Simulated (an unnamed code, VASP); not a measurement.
# ZnH2S2 in two plane-wave programs

Wanted: the spread between two codes on one cell, functional and k mesh. The cell is taken from a series of runs on this material, whose earlier steps may have relaxed, scaled, displaced or heated it; both programs get it as it stands.

Method: plane waves, with VASP 6.6.1 beside it; PBE, in the unnamed code.

The structure was built from a prototype and need not be the compound's stable phase.

## Step 1: The starting structure

Symmetry: C2/m, No. 12, monoclinic system. Conventional cell: a = 6.767 Å, b = 3.899 Å, c = 6.277 Å, α = 90.00°, β = 90.15°, γ = 90.00°. Zn has 6 S at 2.55 Å nearest. Nearest to S lie 1 H at 1.36 Å and 3 Zn at 2.55 Å. Nearest to H lie 1 S at 1.36 Å. As first built, before any earlier steps moved the atoms or strained the cell (in the runner's words): all Mg replaced by Zn and O replaced by S in the C2/m structure of MgH2O2. Farther neighbours and most contacts between anions are not listed.

## Step 2: VASP: single point, PBE

A single point takes one fixed geometry, so differences don't come from the geometry; what else differs is listed under the comparison.

Lines of VASP's logs that name or quote its potential files are left out.

File INCAR:

```
SYSTEM = ZnH2S2
PREC = Accurate
ENCUT = 500
EDIFF = 1E-06
NELM = 120
ISMEAR = -1
SIGMA = 0.05
LREAL = .FALSE.
ALGO = Normal
GGA = PE
NBANDS = 19
LORBIT = 11
LWAVE = .FALSE.
LCHARG = .FALSE.
ISIF = 2
LASPH = .TRUE.
GGA_COMPAT = .FALSE.
EFERMI = MIDGAP
KPAR = 2
```

File POSCAR:

```
ZnH2S2
1.0
    3.3833588241     -1.9492828692     -0.0045388384
    3.3833588241      1.9492828692     -0.0045388384
   -0.0079563961      0.0000000000      6.2767152322
Zn S H
1 2 2
Direct
    0.0000000000      0.0000000000      0.0000000000
    0.6671533271      0.6671533271      0.1910309044
    0.3328466729      0.3328466729      0.8089690956
    0.6668062297      0.6668062297      0.4071887806
    0.3331937703      0.3331937703      0.5928112194
```

File KPOINTS:

```
Automatic mesh
0
Gamma
7 7 4
0 0 0
```

Potentials, in the order of the species: Zn, S and H (PBE family, release 64).

Started as:

```console
> mpirun -np 2 vasp_std
```

Numbers of over 12 decimals in the logs are rounded to 6 here.

Log:

```text
[banner, memory and clock lines left out]
running    2 mpi-ranks, on    1 nodes
 distrk:  each k-point on    1 cores,    2 groups
 distr:  one band on    1 cores,    1 groups

 POSCAR found type information on POSCAR ZnS H
 POSCAR found :  3 types and       5 ions
 LDA part: xc-table for (Slater+PW92), standard interpolation
 POSCAR, INCAR and KPOINTS ok, starting setup
 FFT: planning ... GRIDC
 FFT: planning ... GRID_SOFT
 FFT: planning ... GRID
 WAVECAR not read
 entering main loop
       N       E                     dE             d eps       ncg     rms          rms(c)
DAV:   1     0.154597004228E+03    0.15460E+03   -0.11806E+04  2280   0.134E+03
DAV:   2    -0.318067790566E+01   -0.15778E+03   -0.15124E+03  2595   0.283E+02
DAV:   3    -0.179360240930E+02   -0.14755E+02   -0.14675E+02  2729   0.887E+01
DAV:   4    -0.182308875368E+02   -0.29486E+00   -0.29452E+00  2896   0.131E+01
DAV:   5    -0.182355734699E+02   -0.46859E-02   -0.46854E-02  2786   0.160E+00    0.123E+01
DAV:   6    -0.175011336509E+02    0.73444E+00   -0.14867E+00  3316   0.331E+01    0.799E+00
DAV:   7    -0.174161880984E+02    0.84946E-01   -0.98577E-01  2508   0.634E+00    0.267E+00
DAV:   8    -0.174082624446E+02    0.79257E-02   -0.43532E-02  2709   0.174E+00    0.798E-01
DAV:   9    -0.174075104190E+02    0.75203E-03   -0.12822E-02  2620   0.138E+00    0.249E-01
DAV:  10    -0.174076207265E+02   -0.11031E-03   -0.91693E-04  3036   0.745E-01    0.114E-01
DAV:  11    -0.174078494642E+02   -0.22874E-03   -0.47764E-04  2385   0.224E-01    0.238E-02
DAV:  12    -0.174078506428E+02   -0.11786E-05   -0.30418E-05  3240   0.485E-02    0.220E-02
DAV:  13    -0.174078587453E+02   -0.81025E-05   -0.13949E-05  2370   0.482E-02    0.351E-03
DAV:  14    -0.174078589318E+02   -0.18649E-06   -0.64845E-07  2287   0.111E-02
   1 F= -.17407859E+02 E0= -.17407859E+02  d E =-.464472E-10
```

From OUTCAR (step 2):

```text
ion  position               nearest neighbor table
   1  0.000  0.000  0.000-   2 2.55   2 2.55   3 2.55   3 2.55   2 2.55   3 2.55
   2  0.667  0.667  0.191-   4 1.36   1 2.55   1 2.55   1 2.55
   3  0.333  0.333  0.809-   5 1.36   1 2.55   1 2.55   1 2.55
   4  0.667  0.667  0.407-   2 1.36
   5  0.333  0.333  0.593-   3 1.36

  LATTYP: Found a base centered monoclinic cell.
 ALAT       =     6.7667237371
 B/A-ratio  =     0.5761378608
 C/A-ratio  =     0.9275863060
 COS(beta)  =    -0.0026091191

 Subroutine GETGRP returns: Found  4 space group operations
 (whereof  4 operations were pure point group operations)

The static configuration has the point symmetry C_2h.

 Found     60 irreducible k-points:

   k-points           NKPTS =     60   k-points in BZ     NKDIM =     60   number of bands    NBANDS=     19

   dimension x,y,z NGX =    28 NGY =   28 NGZ =   48
   dimension x,y,z NGXF=    56 NGYF=   56 NGZF=   96

   ENCUT  =  500.0 eV  36.75 Ry    6.06 a.u.   7.12  7.12 11.44*2*pi/ulx,y,z

   NELECT =      26.0000    total number of electrons

 k-points in reciprocal lattice and weights: Automatic mesh
   0.00000000  0.00000000  0.00000000       0.005
   0.14285714  0.00000000 -0.00000000       0.020
   0.28571429  0.00000000 -0.00000000       0.020
   0.42857143  0.00000000 -0.00000000       0.020
   0.14285714  0.14285714 -0.00000000       0.010
   0.28571429  0.14285714 -0.00000000       0.020
   0.42857143  0.14285714 -0.00000000       0.020
  -0.42857143  0.14285714  0.00000000       0.020
  -0.28571429  0.14285714  0.00000000       0.020
[...]
0.42857143  0.42857143  0.50000000       0.010
  -0.42857143  0.42857143  0.50000000       0.010

 average (electrostatic) potential at core
       1 -37.3166       2 -89.7811       3 -89.7811       4 -36.9087       5 -36.9087

 E-fermi :   2.0974

 k-point     1 :       0.0000    0.0000    0.0000
  band No.  band energies     occupation
    ...
      9      -2.5410      2.00000
     10       0.4238      2.00000
     11       0.4305      2.00000
     12       0.5544      2.00000
     13       0.5593      2.00000
     14       3.2182      0.00000
     15       4.3991      0.00000
     16       6.4103      0.00000
     17       7.6421      0.00000
     18       7.6639      0.00000
    ...

 k-point     2 :       0.1429    0.0000   -0.0000
  band No.  band energies     occupation
    ...
      9      -2.5392      2.00000
     10      -0.7541      2.00000
     11      -0.1309      2.00000
     12       0.1901      2.00000
     13       0.8643      2.00000
     14       4.0764      0.00000
     15       5.0697      0.00000
     16       5.8911      0.00000
     17       7.9030      0.00000
     18       8.0343      0.00000
    ...

 k-point     3 :       0.2857    0.0000   -0.0000
  band No.  band energies     occupation
    ...
      9      -2.7848      2.00000
     10      -2.0146      2.00000
     11      -0.7628      2.00000
     12      -0.7318      2.00000
     13       0.9700      2.00000
     14       4.5753      0.00000
     15       5.2153      0.00000
     16       6.6587      0.00000
     17       7.7190      0.00000
     18       8.2434      0.00000
    ...

  Total       -0.0111382     -0.0117146     -0.1936806      0.0000000      0.0000000     -0.0014853
  in kB       -0.2155460     -0.2267012     -3.7481081      0.0000000      0.0000000     -0.0287432
  external PRESSURE =      -1.3967851 kB  Pullay stress =       0.0000000 kB

  energy-cutoff  :      500.00
  volume of cell :       82.79
      direct lattice vectors                 reciprocal lattice vectors
     3.383358824 -1.949282869 -0.004538838     0.147782389 -0.256504588  0.000187330
     3.383358824  1.949282869 -0.004538838     0.147782389  0.256504588  0.000187330
    -0.007956396  0.000000000  6.276715232     0.000213730  0.000000000  0.159319272

 POSITION                                       TOTAL-FORCE (eV/Angst)
 -----------------------------------------------------------------------------------
      0.00000      0.00000      0.00000        -0.000000      0.000000     -0.000000
      4.51292      0.00000      1.19299        -0.003225      0.000000      0.084968
      2.24584      0.00000      5.07465         0.003225      0.000000     -0.084968
      4.50885      0.00000      2.54975         0.000336      0.000000     -0.072663
      2.24991      0.00000      3.71788        -0.000336      0.000000      0.072663
 -----------------------------------------------------------------------------------
    total drift:                               -0.000000      0.000000     -0.000000

  FREE ENERGIE OF THE ION-ELECTRON SYSTEM (eV)
  ---------------------------------------------------
  free  energy   TOTEN  =       -17.4078589318 eV

  energy  without entropy=      -17.4078589317  energy(sigma->0) =      -17.40785893

 total charge
# of ion       s       p       d       tot
------------------------------------------
    1        0.437   0.360   9.813  10.610
    2        1.330   2.426   0.000   3.756
    3        1.330   2.426   0.000   3.756
    4        0.551   0.036   0.000   0.587
    5        0.551   0.036   0.000   0.587
--------------------------------------------------
tot          4.199   5.285   9.813  19.297

[... 3 further parts left out ...]
```

The run ends at a pressure of -0.14 GPa, with forces up to 0.085 eV/Å.

## Step 3: unnamed code: single point, PBE

The unnamed code runs on its default PAW (the set named soft_2) files.

The same cell, functional, mesh and smearing now go to the unnamed code, which takes its cutoff from its data sets.

File input.yaml:

```yaml
crystal:
  lattice:
    - [3.3833588241, -1.9492828692, -0.0045388384]
    - [3.3833588241, 1.9492828692, -0.0045388384]
    - [-0.0079563961, 0.0, 6.2767152322]
  atoms:
    - { symbol: Zn, position: [0.0, 0.0, 0.0] }
    - { symbol: S, position: [0.6671533271, 0.6671533271, 0.1910309044] }
    - { symbol: S, position: [0.3328466729, 0.3328466729, 0.8089690956] }
    - { symbol: H, position: [0.6668062297, 0.6668062297, 0.4071887806] }
    - { symbol: H, position: [0.3331937703, 0.3331937703, 0.5928112194] }
kpoints:
  mp_grid: { grid: [7, 7, 4] }
  band_path:
    path:
      - [[0.0, 0.0, 0.0], [0.5, 0.5, -1.0], [0.21154723, 0.21154723, -1.4961836], [0.5, 0.5, -0.5], [0.66724914, 0.33275086, -0.5]]
      - [[0.33275086, -0.33275086, 0.5], [0.0, 0.0, 0.5], [0.78845277, 0.78845277, 0.4961836]]
      - [[0.5, 0.5, -1.0], [0.57103592, 0.42896408, -1.0]]
      - [[0.42896408, -0.42896408, 0.0], [0.0, 0.0, 0.0], [0.5, 0.0, -0.5]]
      - [[0.5, 0.0, 0.0], [0.0, 0.0, 0.0]]
    npoints: 7
scf:
  occupations: { method: fermi_dirac, width: 0.05 }
  n_extra_bands: 9
hamiltonian:
  xc: pbe
  pseudopotentials: { kind: paw }
output:
  forces: true
  stress: true
  populations: true
  write_bands: true
  write_density: true
  write_potential: true
  elf: true
  volumetric_format: npy
```

Started as:

```console
> dft run input.yaml --threads 2 --pin off --max-ram 5120MiB --backend cpu --events-out ev --progress --plain --runs-dir out
```

Log:

```text
scf.n_extra_bands = 9 over 13 filled bands (N_el = 26.0): the run solves 22 bands
Engine: dft, x86_64-unknown-linux-gnu
Pseudopotentials: kind: paw
Pseudopotential: Zn, paw, valence charge 12, recommended cutoff 420 eV (normal), Zn.paw
Pseudopotential: S, paw, valence charge 6, recommended cutoff 420 eV (normal), S.paw
Pseudopotential: H, paw, valence charge 1, recommended cutoff 420 eV (normal), H.paw
Functional definition: PBE
  parameter kappa = 0.804
  parameter beta = 0.066725
  exchange = pbe_x(kappa = kappa, mu = beta*pi^2/3)
  correlation = pbe_c(beta = beta)
Crystal: 5 atoms, lattice volume = 82.791 Å³
Basis set: ecut = 420 eV, 1641 PW (Γ), exchange–correlation on 54×54×90 points (8 copies of the dense FFT grid, shifted against one another)
Bands: 22, of which v1, the nominal top of the filled ones, is band 13 counted from 1 (12 counted from 0)
Symmetry: 4 space group operations
Space group: C2/m (ITA 12), of the structure as read, at distance tolerance 4.4e-5 Å
k-points: 60 of 196
Non-local potential: Zn, projectors of the file, l = 0: 2, l = 1: 2, l = 2: 3, l = 3: 1
Non-local potential: S, projectors of the file, l = 0: 2, l = 1: 2, l = 2: 2
Non-local potential: H, projectors of the file, l = 0: 2, l = 1: 1
PAW form: soft (Blöchl's): semilocal exchange-correlation on the pseudo side does not see the compensation charge
PAW one-centre angular grid: Zn, 590 points (default); XC on 64 Gauss nodes
PAW one-centre angular grid: S, 110 points (default); XC on 64 Gauss nodes
PAW one-centre angular grid: H, 110 points (default); XC on 64 Gauss nodes
Initial density: superposition of atomic densities (neutral atoms: chi_scale 0, normalization atom), corrected by the library's trained network
Initial wavefunctions: pseudopotential atomic-orbital guess
Functional: x = pbe(κ = 0.804, μ = 0.219515), c = pbe(β = 0.066725)
SCF iter   1: F=—  HF=-5156.176868 eV  |F-HF|=—  |Δ(HF+E_count)|=         —  Δρ=1.90e-3  dr2=2.06e-3  ethr=1.77e-3  ⟨swp⟩=5.6  Hψ=6561  notcnv=0  defer=23
preconditioner: auto → Resta (q_TF=auto, 2.249 Å⁻¹)  ε∞=3.7  [insulator: Δε(μ)=2.227 eV  Ē_g=12.656 eV  σ=0.050 eV  W_gap=1.00  n_scr=22 (ndim 8)  ℏωp=20.8 eV  f_vac=0.086  D(μ)=0.00/eV (n_scr^D=0)  ε∞_Penn≈3.7]
SCF iter   2: F=—  HF=-5156.176633 eV  |F-HF|=—  |Δ(HF+E_count)|=   2.35e-4  Δρ=9.26e-4  dr2=4.57e-4  ethr=7.93e-6  ⟨swp⟩=2.5  Hψ=2489  notcnv=0  defer=111
SCF iter   3: F=—  HF=-5156.176938 eV  |F-HF|=—  |Δ(HF+E_count)|=   3.05e-4  Δρ=5.31e-4  dr2=1.70e-4  ethr=1.76e-6  ⟨swp⟩=2.0  Hψ=1813  notcnv=0  defer=111
SCF iter   4: F=—  HF=-5156.176985 eV  |F-HF|=—  |Δ(HF+E_count)|=   4.65e-5  Δρ=1.25e-4  dr2=1.45e-5  ethr=6.53e-7  ⟨swp⟩=2.0  Hψ=1795  notcnv=0  defer=111
SCF iter   5: F=—  HF=-5156.176883 eV  |F-HF|=—  |Δ(HF+E_count)|=   1.02e-4  Δρ=4.38e-5  dr2=2.24e-6  ethr=5.59e-8  ⟨swp⟩=2.0  Hψ=1816  notcnv=0  defer=111
SCF iter   6: F=—  HF=-5156.176885 eV  |F-HF|=—  |Δ(HF+E_count)|=   2.38e-6  Δρ=1.60e-5  dr2=2.86e-7  ethr=8.63e-9  ⟨swp⟩=2.2  Hψ=1845  notcnv=0  defer=111
SCF iter   7: F=-5156.176886 eV  HF=-5156.176886 eV  |F-HF|=2.90e-8  |Δ(HF+E_count)|=   3.74e-7  Δρ=5.87e-6  dr2=2.14e-8  ethr=3.85e-10  ⟨swp⟩=13.2  Hψ=9257  notcnv=0
SCF 1 converged in 7 iterations: F = -5156.176886 eV  dr2 = 2.14e-8
  greatest PAW one-centre occupation: 0.989 electrons in one spin orbital (limit 2), on the Zn atom at site 0 (counted from 0), in its partial waves of l = 2
NSCF: frozen V_eff on 75 k-points
SCF converged after 7 iterations
Free energy (F): -5156.176886 eV
Harris-Foulkes:  -5156.176886 eV  (|F-HF|=2.90e-8)
Internal energy: -5156.176886 eV  (E = F + TS)
E sigma→0 (E₀):  -5156.176886 eV
Fermi energy:    4.283432 eV
--- Per-component energies (eV) ---
  E_band       = -63.174138
  E_kinetic    = 370.297132
  E_local      = -2817.587318  (includes V_loc(G=0)·N_el)
  E_nonlocal   = 677.555555
  E_hartree    = 1184.089265
  E_xc         = -347.451365
  E_vxc        = -247.487151  (∫ρ·V_xc dr)
  E_paw        = -3033.093041  (= ΣΔE_a)
  E_vpaw       = -414.131246  (= ΣTr[D̂ρ^β])
  E_aug_tail   = -0.002644  (compensation charges beyond the density's cutoff)
  E_ewald      = -1189.984470
  E_smearing   = -0.000000  (= −TS)
  E_closure    = 0.000000  (closes the sum)
  Σ components = -5156.176886   (vs F -5156.176886, Δ=0.00e0)
--- Forces (eV/Å), atoms counted from 1 ---
  atom   1  Zn     0.00000000     0.00000000     0.00000000
  atom   2  S     -0.00303733    -0.00000000     0.00229295
  atom   3  S      0.00303733     0.00000000    -0.00229295
  atom   4  H      0.00012847     0.00000000    -0.00056757
  atom   5  H     -0.00012847    -0.00000000     0.00056757
  max |Σ_I F_I| component: 2.71e-20 eV/Å
--- Stress (GPa, compression-positive) ---
       -0.007975       0.000000      -0.004241
        0.000000      -0.008469       0.000000
       -0.004241       0.000000       0.014606
  P = ⅓ Tr σ = -0.0006 GPa (-0.006 kbar)
--- Band table (eV; the first three rows and the last of 60) ---
  k-point 0: bands = [... 9 lower, 2.5386, 2.5453, 2.6717, 2.6766, 5.3252, 6.5065, 8.5048, 9.7350, ... 5 higher]
  k-point 1: bands = [... 9 lower, 2.5151, 2.5201, 2.7009, 2.7073, 5.8953, 6.6656, 8.3457, 9.6217, ... 5 higher]
  k-point 2: bands = [... 9 lower, 2.4974, 2.5015, 2.7243, 2.7315, 6.6866, 6.8556, 8.2541, 8.5544, ... 5 higher]
  k-point 59: bands = [... 9 lower, -0.4449, 0.8492, 1.3585, 2.5549, 6.7176, 7.4911, 8.0176, 9.8612, ... 5 higher]
--- Löwdin populations: 5 sites ---
  site symbol       q [e]
     0     Zn     10.7183
     1      S      6.6149
     2      S      6.6149
     3      H      0.8673
     4      H      0.8673
  spilling = 0.012201 (of n_electrons = 26.000000)
```

Elapsed: 2.7 s, on 2 threads of Intel Xeon Platinum 8559C (Emerald Rapids), shared host; peak memory 0.45 GiB.

In the SCF lines HF is the Harris–Foulkes energy and dr2 the Hartree energy of the density residual, in eV; the loop may stop once dr2 is under the threshold and the program's other checks hold. Hψ counts applications of the Hamiltonian.

## Step 4: Side by side

Known differences besides the potentials themselves: the cutoff is 420 eV in the unnamed code and 500 eV in VASP. Total energies have different zeros and are not compared.

Both answers:

```csv
quantity,unnamed code,VASP,difference
pressure (GPa),0.00,-0.14,+0.14
gap on the k mesh (eV),2.232,2.242,-0.009
```

Forces (eV/Å; atoms numbered as in POSCAR):

```csv
atom,"unnamed code x, y, z","VASP x, y, z"
Zn1,"0.000, 0.000, 0.000","0.000, 0.000, 0.000"
S2,"-0.003, 0.000, 0.002","-0.003, 0.000, 0.085"
S3,"0.003, 0.000, -0.002","0.003, 0.000, -0.085"
H4,"0.000, 0.000, -0.001","0.000, 0.000, -0.073"
H5,"0.000, 0.000, 0.001","0.000, 0.000, 0.073"
```

The forces differ by 40 meV/Å r.m.s., where the r.m.s. force is 0.001 eV/Å in the unnamed code and 0.041 eV/Å in VASP: the atoms lie near their places of rest in the unnamed code, so a percentage would say little (all taken over all components). A gap on the mesh is an upper bound, since the band edges may lie between its points.

## Step 5: What came out

```
r.m.s. force difference (single point, PBE) : 40 meV/Å
```

What this shows: The r.m.s. force difference is 40 meV/Å (single point, PBE), beyond the 12 meV/Å picked in this series as the mark of a large difference. What causes the difference of the single point, PBE pair stays open here. How closely two codes agree says nothing of how well the functional describes the real material.

[Lines on the potential files, build, host, timing and source positions are cut from VASP's logs without a mark.]

[Logs are printed without paths, hosts, clocks, repeated set-up lines and the standing remarks that a program may print on its own settings, such as how far it seeks lower states.]

[Hosts, paths, dates, database ids (printed as entryN), source tags and the programs' standing remarks are cut or masked in the printed files.]

[VASP runs that did not converge can be left out without a line of their own.]
